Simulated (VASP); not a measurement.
A run of VASP 6.6.1:

File INCAR:

```
SYSTEM = Ti
PREC = Accurate ; ENCUT = 520
EDIFF = 1E-8 ; ISMEAR = -1
SIGMA = 0.15 ; LREAL = .FALSE.
LASPH = .TRUE. ; NELM = 80
ALGO = Normal ; ISIF = 2
LWAVE = .FALSE. ; LCHARG = .FALSE.
GGA = PS ; NBANDS = 12
IBRION = 8 ; NSW = 1
```

KPOINTS

```
Automatic mesh
0
G
  20 20 20
  0 0 0
```

File POSCAR:

```
Ti
1.0
    0.0000000000      2.0453006594      2.0453006594
    2.0453006594      0.0000000000      2.0453006594
    2.0453006594      2.0453006594      0.0000000000
Ti
1
Direct
    0.0000000000      0.0000000000      0.0000000000
```

Potentials or basis: VASP PAW PBE potentials, release 64 (Ti_sv).

The run is started by

```bash
$ cat potpaw_PBE.64/Ti_sv/POTCAR > POTCAR
$ mpirun -np 1 vasp_std > vasp.out
```

Hardware: 1 thread of Intel(R) Xeon(R) 6975P-C (Granite Rapids), on a shared host.

Question: How long does it take, and how much memory?

Answer: It took 2.1 min on 1 thread of Intel(R) Xeon(R) 6975P-C (Granite Rapids), with other jobs on the host, peak memory 0.37 GiB. Counts: scf iterations 40, k points 256.
